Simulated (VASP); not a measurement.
## LaBiS2O: the band gap up a ladder of functionals

Aim: the band gap of LaBiS2O at many levels of theory on one cell, with the cost of each. The levels: LDA, PBEsol, r2SCAN, TB-mBJ, BLYP, TPSS, HSE06, PBEsol + SOC and TB-mBJ + SOC. The start is a computed cell from the Materials Project.

Calculated with VASP 6.6.1; LDA; plane waves and PAW (La, Bi_d, S, O), in the first sound run; inputs show where later runs differ.

## 1. Set-up

It takes space group P4/nmm (No. 129, tetragonal). The conventional cell has a = 4.055 Å, b = 4.055 Å, c = 14.173 Å, α = 90.00°, β = 90.00°, γ = 90.00°. Nearest to La lie 4 O at 2.38 Å and 4 S at 3.21 Å. Bi has 5 S at 2.52 to 2.88 Å nearest. Nearest to S lie 4 Bi at 2.88 Å. S has 1 Bi at 2.52 Å and 4 La at 3.21 Å nearest. O has 4 La at 2.38 Å nearest. Farther neighbours and most contacts between anions are not listed.

Structure file:

```xyz
10
Lattice="4.0555 0.0000 0.0000 0.0000 4.0555 0.0000 0.0000 0.0000 14.1733" Properties=species:S:1:pos:R:3 pbc="T T T"
La    2.0277    0.0000    8.3302
La    0.0000    2.0277    5.8430
Bi    0.0000    2.0277   12.2992
Bi    2.0277    0.0000    1.8741
S     2.0277    0.0000   12.6145
S     0.0000    2.0277    1.5588
S     0.0000    2.0277    9.7824
S     2.0277    0.0000    4.3909
O     0.0000    0.0000    7.0866
O     2.0277    2.0277    7.0866
```

## 2. Bands with LDA, k 4×4×1

Levels along the symmetry lines show where the bands peak and cross; KPOINTS_OPT computes them in the converged potential. LDA, the lowest rung, knows the local density alone.

Input file INCAR:

```
SYSTEM = LaBiS2O
PREC = Accurate
ENCUT = 520
EDIFF = 1E-06
NELM = 100
ISMEAR = 0
SIGMA = 0.02
LREAL = .FALSE.
ALGO = Normal
GGA = CA
NBANDS = 68
LASPH = .TRUE.
LORBIT = 11
LWAVE = .FALSE.
LCHARG = .FALSE.
KPAR = 2
NCORE = 4
```

Input file POSCAR:

```
LaBiS2O
1.0
    4.0554970000      0.0000000000      0.0000000000
    0.0000000000      4.0554970000      0.0000000000
    0.0000000000      0.0000000000     14.1732650000
La Bi S O
2 2 4 2
Direct
    0.5000000000      0.0000000000      0.5877420000
    0.0000000000      0.5000000000      0.4122580000
    0.0000000000      0.5000000000      0.8677750000
    0.5000000000      0.0000000000      0.1322250000
    0.5000000000      0.0000000000      0.8900200000
    0.0000000000      0.5000000000      0.1099800000
    0.0000000000      0.5000000000      0.6902010000
    0.5000000000      0.0000000000      0.3097990000
    0.0000000000      0.0000000000      0.5000000000
    0.5000000000      0.5000000000      0.5000000000
```

Input file KPOINTS:

```
Automatic mesh
0
Gamma
4 4 1
0 0 0
```

Input file KPOINTS_OPT:

```
Line mode
12
Line-mode
Reciprocal
  0.00000000   0.00000000   0.00000000 GAMMA
  0.00000000   0.50000000   0.00000000 X

  0.00000000   0.50000000   0.00000000 X
  0.50000000   0.50000000   0.00000000 M

  0.50000000   0.50000000   0.00000000 M
  0.00000000   0.00000000   0.00000000 GAMMA

  0.00000000   0.00000000   0.00000000 GAMMA
  0.00000000   0.00000000   0.50000000 Z

  0.00000000   0.00000000   0.50000000 Z
  0.00000000   0.50000000   0.50000000 R

  0.00000000   0.50000000   0.50000000 R
  0.50000000   0.50000000   0.50000000 A

  0.50000000   0.50000000   0.50000000 A
  0.00000000   0.00000000   0.50000000 Z

  0.00000000   0.50000000   0.00000000 X
  0.00000000   0.50000000   0.50000000 R

  0.50000000   0.50000000   0.00000000 M
  0.50000000   0.50000000   0.50000000 A
```

Potentials, in the order of the species: La, Bi_d, S and O (PBE family, release 64).

On the command line:

```console
mpirun -np 8 vasp_std
```

The program printed:

```text
[banner, memory and clock lines left out]
running    8 mpi-ranks, on    1 nodes
 distrk:  each k-point on    4 cores,    2 groups
 distr:  one band on    4 cores,    1 groups

 POSCAR found type information on POSCAR LaBiS O
 POSCAR found :  4 types and      10 ions
|                                                                             |
|               ----> ADVICE to this user running VASP <----                  |
|                                                                             |
|     You enforced a specific xc type in the INCAR file but a different       |
|     [... a line on the potential file left out ...]
|     I HOPE YOU KNOW WHAT YOU ARE DOING!                                     |
|                                                                             |

 LDA part: xc-table for (Slater(with rela. corr.)+CA(PZ))
 , standard interpolation
 POSCAR, INCAR and KPOINTS ok, starting setup
 FFT: planning ... GRIDC
 FFT: planning ... GRID_SOFT
 FFT: planning ... GRID
 WAVECAR not read
 entering main loop
       N       E                     dE             d eps       ncg     rms          rms(c)
DAV:   1     0.107653399244E+04    0.10765E+04   -0.35171E+04   892   0.173E+03
DAV:   2     0.204201794706E+03   -0.87233E+03   -0.76403E+03   848   0.425E+02
DAV:   3    -0.410694506571E+02   -0.24527E+03   -0.22327E+03   956   0.211E+02
DAV:   4    -0.748608777372E+02   -0.33791E+02   -0.32299E+02  1168   0.749E+01
DAV:   5    -0.769836048332E+02   -0.21227E+01   -0.21068E+01  1448   0.213E+01    0.147E+01
DAV:   6    -0.687184263062E+02    0.82652E+01   -0.31590E+01  1280   0.230E+01    0.735E+00
DAV:   7    -0.687037308854E+02    0.14695E-01   -0.64193E+00  1432   0.104E+01    0.495E+00
DAV:   8    -0.685627696634E+02    0.14096E+00   -0.17623E+00  1360   0.508E+00    0.197E+00
DAV:   9    -0.684898938642E+02    0.72876E-01   -0.79851E-01  1360   0.381E+00    0.916E-01
DAV:  10    -0.684913066027E+02   -0.14127E-02   -0.12798E-01  1208   0.140E+00    0.701E-01
DAV:  11    -0.684882841661E+02    0.30224E-02   -0.36200E-02  1392   0.643E-01    0.253E-01
DAV:  12    -0.684885872842E+02   -0.30312E-03   -0.63673E-03  1384   0.364E-01    0.142E-01
DAV:  13    -0.684884442514E+02    0.14303E-03   -0.88999E-04  1280   0.125E-01    0.107E-01
DAV:  14    -0.684883594718E+02    0.84780E-04   -0.54968E-04  1288   0.758E-02    0.389E-02
DAV:  15    -0.684883613741E+02   -0.19023E-05   -0.34182E-05  1296   0.282E-02    0.304E-02
DAV:  16    -0.684883523269E+02    0.90472E-05   -0.30657E-05  1128   0.190E-02    0.858E-03
DAV:  17    -0.684883531577E+02   -0.83075E-06   -0.26853E-05  1232   0.168E-02    0.976E-03
DAV:  18    -0.684883519794E+02    0.11783E-05   -0.47183E-06   848   0.959E-03    0.459E-03
DAV:  19    -0.684883519475E+02    0.31886E-07   -0.76441E-07   536   0.434E-03
   1 F= -.68488352E+02 E0= -.68488352E+02  d E =-.238546E-32
 Start KPOINTS_OPT (optional k-point list driver)
k-point batch [1-6\108]
       N       E                     dE             ncg
DAV:   1     0.346445088380E+04    0.14678E+04      864
DAV:   2    -0.183834266300E+04   -0.53028E+04      840
DAV:   3    -0.326582026703E+04   -0.14275E+04      980
DAV:   4    -0.343832400740E+04   -0.17250E+03     1284
DAV:   5    -0.344919419195E+04   -0.10870E+02     1568
DAV:   6    -0.344977441767E+04   -0.58023E+00     1464
DAV:   7    -0.344982407082E+04   -0.49653E-01     1584
DAV:   8    -0.344982775540E+04   -0.36846E-02     1448
DAV:   9    -0.344982801434E+04   -0.25893E-03     1576
DAV:  10    -0.344982803261E+04   -0.18278E-04     1424
DAV:  11    -0.344982803379E+04   -0.11757E-05     1080
DAV:  12    -0.344982803389E+04   -0.10310E-06      848
[...]
k-point batch [103-108\108]
       N       E                     dE             ncg
DAV:   1     0.297968003540E+04   -0.15219E+05      876
DAV:   2    -0.210673036825E+04   -0.50864E+04      864
DAV:   3    -0.339997214190E+04   -0.12932E+04     1040
DAV:   4    -0.353816310083E+04   -0.13819E+03     1220
DAV:   5    -0.354673583155E+04   -0.85727E+01     1512
DAV:   6    -0.354721427240E+04   -0.47844E+00     1520
DAV:   7    -0.354724411907E+04   -0.29847E-01     1488
DAV:   8    -0.354724632874E+04   -0.22097E-02     1512
DAV:   9    -0.354724644061E+04   -0.11187E-03     1488
DAV:  10    -0.354724644615E+04   -0.55408E-05     1184
DAV:  11    -0.354724644651E+04   -0.35226E-06      944
```

It took 3.4 min on 8 MPI ranks of Intel Xeon Platinum 8375C at 2.90GHz (Ice Lake), shared host; peak memory 1.8 GiB.

The logs omit lines about the potential files and the build; timing stands in the text.

Parts of OUTCAR (step 2):

```text
ion  position               nearest neighbor table
   1  0.500  0.000  0.588-   9 2.38  10 2.38  10 2.38   9 2.38   7 3.21   7 3.21   7 3.21   7 3.21

  LATTYP: Found a simple tetragonal cell.
 ALAT       =     4.0554970000
 C/A-ratio  =     3.4948281308

 Subroutine GETGRP returns: Found 16 space group operations
 (whereof  8 operations were pure point group operations)

The static configuration has the point symmetry D_2d.
 The point group associated with its full space group is D_4h.

 Found      6 irreducible k-points:

   k-points           NKPTS =      6   k-points in BZ     NKDIM =      6   number of bands    NBANDS=     68

   dimension x,y,z NGX =    30 NGY =   30 NGZ =  108
   dimension x,y,z NGXF=    60 NGYF=   60 NGZF=  216

   ENCUT  =  520.0 eV  38.22 Ry    6.18 a.u.   7.54  7.54 26.35*2*pi/ulx,y,z

   NELECT =      88.0000    total number of electrons

 k-points in reciprocal lattice and weights: Automatic mesh
   0.00000000  0.00000000  0.00000000       0.062
   0.25000000  0.00000000  0.00000000       0.250
   0.50000000  0.00000000  0.00000000       0.125
   0.25000000  0.25000000  0.00000000       0.250
   0.50000000  0.25000000  0.00000000       0.250
   0.50000000  0.50000000  0.00000000       0.062

 average (electrostatic) potential at core
       1 -96.6100       2 -96.6100       3-105.6880       4-105.6880       5 -85.6702
       6 -85.6702       7 -84.9363       8 -84.9363       9 -68.2889      10 -68.2889

 E-fermi :   4.9700

 k-point     1 :       0.0000    0.0000    0.0000
  band No.  band energies     occupation
    ...
     40       4.1817      2.00000
     41       4.4109      2.00000
     42       4.4109      2.00000
     43       4.7699      2.00000
     44       4.7699      2.00000
     45       8.1626      0.00000
     46       8.4293      0.00000
     47       8.4694      0.00000
     48       8.6772      0.00000
     49       9.0801      0.00000
    ...

 k-point     2 :       0.2500    0.0000    0.0000
  band No.  band energies     occupation
    ...
     40       3.7183      2.00000
     41       4.2249      2.00000
     42       4.2703      2.00000
     43       4.4806      2.00000
     44       4.5734      2.00000
     45       7.1839      0.00000
     46       7.6633      0.00000
     47       7.6718      0.00000
     48       7.9321      0.00000
     49       8.1248      0.00000
    ...

 k-point     3 :       0.5000    0.0000    0.0000
  band No.  band energies     occupation
    ...
     40       4.0517      2.00000
     41       4.1172      2.00000
     42       4.1172      2.00000
     43       4.8035      2.00000
     44       4.8035      2.00000
     45       5.6157      0.00000
     46       5.6157      0.00000
     47       6.2356      0.00000
     48       6.2356      0.00000
     49       8.0172      0.00000
    ...

  Total       -6.9395211     -6.9395211     -6.3953437      0.0000000      0.0000000      0.0000000
  in kB      -47.6960055    -47.6960055    -43.9558210      0.0000000      0.0000000      0.0000000
  external PRESSURE =     -46.4492774 kB  Pullay stress =       0.0000000 kB

  energy-cutoff  :      520.00
  volume of cell :      233.11
      direct lattice vectors                 reciprocal lattice vectors
     4.055497000  0.000000000  0.000000000     0.246578903  0.000000000  0.000000000
     0.000000000  4.055497000  0.000000000     0.000000000  0.246578903  0.000000000
     0.000000000  0.000000000 14.173265000     0.000000000  0.000000000  0.070555373

 POSITION                                       TOTAL-FORCE (eV/Angst)
 -----------------------------------------------------------------------------------
      2.02775      0.00000      8.33022        -0.000000     -0.000000     -0.348077
      0.00000      2.02775      5.84304         0.000000      0.000000      0.348077
      0.00000      2.02775     12.29921         0.000000      0.000000     -0.146044
      2.02775      0.00000      1.87406        -0.000000     -0.000000      0.146044
      2.02775      0.00000     12.61449         0.000000      0.000000      0.109077
      0.00000      2.02775      1.55878        -0.000000     -0.000000     -0.109077
      0.00000      2.02775      9.78240        -0.000000     -0.000000      0.021750
      2.02775      0.00000      4.39086        -0.000000      0.000000     -0.021750
      0.00000      0.00000      7.08663        -0.000000     -0.000000      0.000000
      2.02775      2.02775      7.08663        -0.000000      0.000000      0.000000
 -----------------------------------------------------------------------------------
    total drift:                                0.000000     -0.000000      0.000000

  FREE ENERGIE OF THE ION-ELECTRON SYSTEM (eV)
  ---------------------------------------------------
  free  energy   TOTEN  =       -68.4883519475 eV

  energy  without entropy=      -68.4883519475  energy(sigma->0) =      -68.48835195

 total charge
# of ion       s       p       d       f       tot
--------------------------------------------------
    1        2.043   5.651   0.636   0.235   8.565
    2        2.043   5.651   0.636   0.235   8.565
    3        1.606   1.042   9.975   0.000  12.623
    4        1.606   1.042   9.975   0.000  12.623
    5        1.343   2.284   0.000   0.000   3.627
    6        1.343   2.284   0.000   0.000   3.627
    7        1.328   2.356   0.000   0.000   3.684
    8        1.328   2.356   0.000   0.000   3.684
    9        1.556   3.439   0.000   0.000   4.995
   10        1.556   3.439   0.000   0.000   4.995
--------------------------------------------------
tot         15.754  29.545  21.221   0.469  66.989

[... 3 further parts left out ...]
```

Spin-orbit coupling is off here; with elements this heavy it splits and shifts levels by tenths of an eV or more. The PAW data sets were made with PBE, though LDA sets exist; this is a small mismatch. At this level the cell is under a tension of 4.6 GPa, so at these settings it is away from equilibrium.

Numbers from this step:

```yaml
scf_cycles: 19
electrons: 88
bands: 68
irreducible_k_points: 6
symmetry_operations: 16
free_energy_toten: -68.4884 eV
fermi_energy: 4.97 eV
pressure: -4.645 GPa
metallic: no
least_gap_on_mesh_and_path: 0.8109 eV
least_direct_gap_on_mesh_and_path: 0.8122 eV
valence_top_at_k: 0, 0.4545, 0
conduction_bottom_at_k: 0.5, 0, 0
least_direct_gap_at_k: 0.5, 0, 0
```

Electronic bands along the path, in eV, zero at the valence-band top; v1 is the highest filled band, c1 the lowest empty one:

| point | v4 | v3 | v2 | v1 | c1 | c2 | c3 | c4 |
| --- | --- | --- | --- | --- | --- | --- | --- | --- |
| Γ | -0.39 | -0.39 | -0.03 | -0.03 | 3.36 | 3.62 | 3.66 | 3.87 |
| 0.45 of the way | -0.56 | -0.53 | -0.31 | -0.20 | 2.58 | 3.08 | 3.08 | 3.35 |
| X | -0.69 | -0.69 | 0.00 | 0.00 | 0.81 | 0.81 | 1.43 | 1.43 |
| 0.45 of the way | -0.97 | -0.97 | -0.67 | -0.67 | 2.87 | 2.87 | 3.29 | 3.29 |
| M | -1.18 | -1.18 | -0.79 | -0.79 | 3.61 | 3.61 | 4.22 | 4.22 |
| 0.45 of the way | -0.95 | -0.61 | -0.53 | -0.33 | 1.91 | 2.14 | 3.35 | 3.58 |
| Γ | -0.39 | -0.39 | -0.03 | -0.03 | 3.36 | 3.62 | 3.66 | 3.87 |
| 0.55 of the way | -0.38 | -0.38 | -0.04 | -0.04 | 3.36 | 3.52 | 3.58 | 3.86 |
| Z | -0.38 | -0.35 | -0.05 | -0.05 | 3.37 | 3.46 | 3.50 | 3.85 |
| 0.55 of the way | -0.60 | -0.57 | -0.56 | -0.27 | 2.27 | 2.62 | 2.62 | 2.94 |
| R | -0.71 | -0.71 | -0.01 | -0.01 | 0.82 | 0.82 | 1.43 | 1.43 |
| 0.45 of the way | -0.87 | -0.87 | -0.65 | -0.65 | 2.80 | 2.80 | 3.31 | 3.31 |
| A | -1.18 | -1.18 | -0.88 | -0.88 | 3.57 | 3.57 | 4.27 | 4.27 |
| 0.45 of the way | -0.69 | -0.62 | -0.59 | -0.59 | 1.89 | 2.18 | 3.37 | 3.45 |
| Z | -0.38 | -0.35 | -0.05 | -0.05 | 3.37 | 3.46 | 3.50 | 3.85 |
| jump to X | -0.69 | -0.69 | 0.00 | 0.00 | 0.81 | 0.81 | 1.43 | 1.43 |
| 0.55 of the way | -0.70 | -0.70 | -0.01 | -0.01 | 0.81 | 0.81 | 1.43 | 1.43 |
| R | -0.71 | -0.71 | -0.01 | -0.01 | 0.82 | 0.82 | 1.43 | 1.43 |
| jump to M | -1.18 | -1.18 | -0.79 | -0.79 | 3.61 | 3.61 | 4.22 | 4.22 |
| 0.55 of the way | -1.18 | -1.18 | -0.84 | -0.84 | 3.58 | 3.58 | 4.24 | 4.24 |
| A | -1.18 | -1.18 | -0.88 | -0.88 | 3.57 | 3.57 | 4.27 | 4.27 |

Of the projections kept (La, Bi, S, O), the largest for each band there; the rest of the weight can lie on other orbitals:

| point | v4 | v3 | v2 | v1 | c1 | c2 | c3 | c4 |
| --- | --- | --- | --- | --- | --- | --- | --- | --- |
| Γ | S 0.89 | S 0.89 | S 0.65 | S 0.65 | La 0.97 | Bi 0.47 | La 0.46 | La 0.95 |
| X | S 0.67 | S 0.67 | S 0.67 | S 0.67 | Bi 0.65 | Bi 0.65 | Bi 0.85 | Bi 0.85 |
| M | O 0.81 | O 0.81 | S 0.77 | S 0.77 | Bi 0.46 | Bi 0.46 | La 0.90 | La 0.90 |
| Γ | S 0.89 | S 0.89 | S 0.65 | S 0.65 | La 0.97 | Bi 0.47 | La 0.46 | La 0.95 |
| Z | S 0.90 | S 0.65 | S 0.64 | S 0.64 | La 0.97 | Bi 0.53 | La 0.38 | La 0.94 |
| R | S 0.64 | S 0.64 | S 0.68 | S 0.68 | Bi 0.65 | Bi 0.65 | Bi 0.85 | Bi 0.85 |

Force by atom:

| atom | x (eV/Å) | y (eV/Å) | z (eV/Å) | size |
| --- | --- | --- | --- | --- |
| La1 | 0.000 | 0.000 | -0.348 | 0.348 |
| La2 | 0.000 | 0.000 | 0.348 | 0.348 |
| Bi3 | 0.000 | 0.000 | -0.146 | 0.146 |
| Bi4 | 0.000 | 0.000 | 0.146 | 0.146 |
| S5 | 0.000 | 0.000 | 0.109 | 0.109 |
| S6 | 0.000 | 0.000 | -0.109 | 0.109 |
| S7 | 0.000 | 0.000 | 0.022 | 0.022 |
| S8 | 0.000 | 0.000 | -0.022 | 0.022 |
| O9 | 0.000 | 0.000 | 0.000 | 0.000 |
| O10 | 0.000 | 0.000 | 0.000 | 0.000 |

The gap is 0.81 eV, direct.

[end of part 1 of 6]

[Lines on the potential files, build, host, timing and source positions are cut from VASP's logs without a mark.]

[Logs are printed without paths, hosts, clocks, repeated set-up lines and the standing remarks that a program may print on its own settings, such as how far it seeks lower states.]

[Hosts, paths, dates, database ids (printed as entryN), source tags and the programs' standing remarks are cut or masked in the printed files.]

[A measured line is paired with the nearest computed mode of its activity, which favours agreement.]

[In band tables of VASP the shares of atoms and orbitals are scaled to a sum of 1 inside the atoms' spheres.]
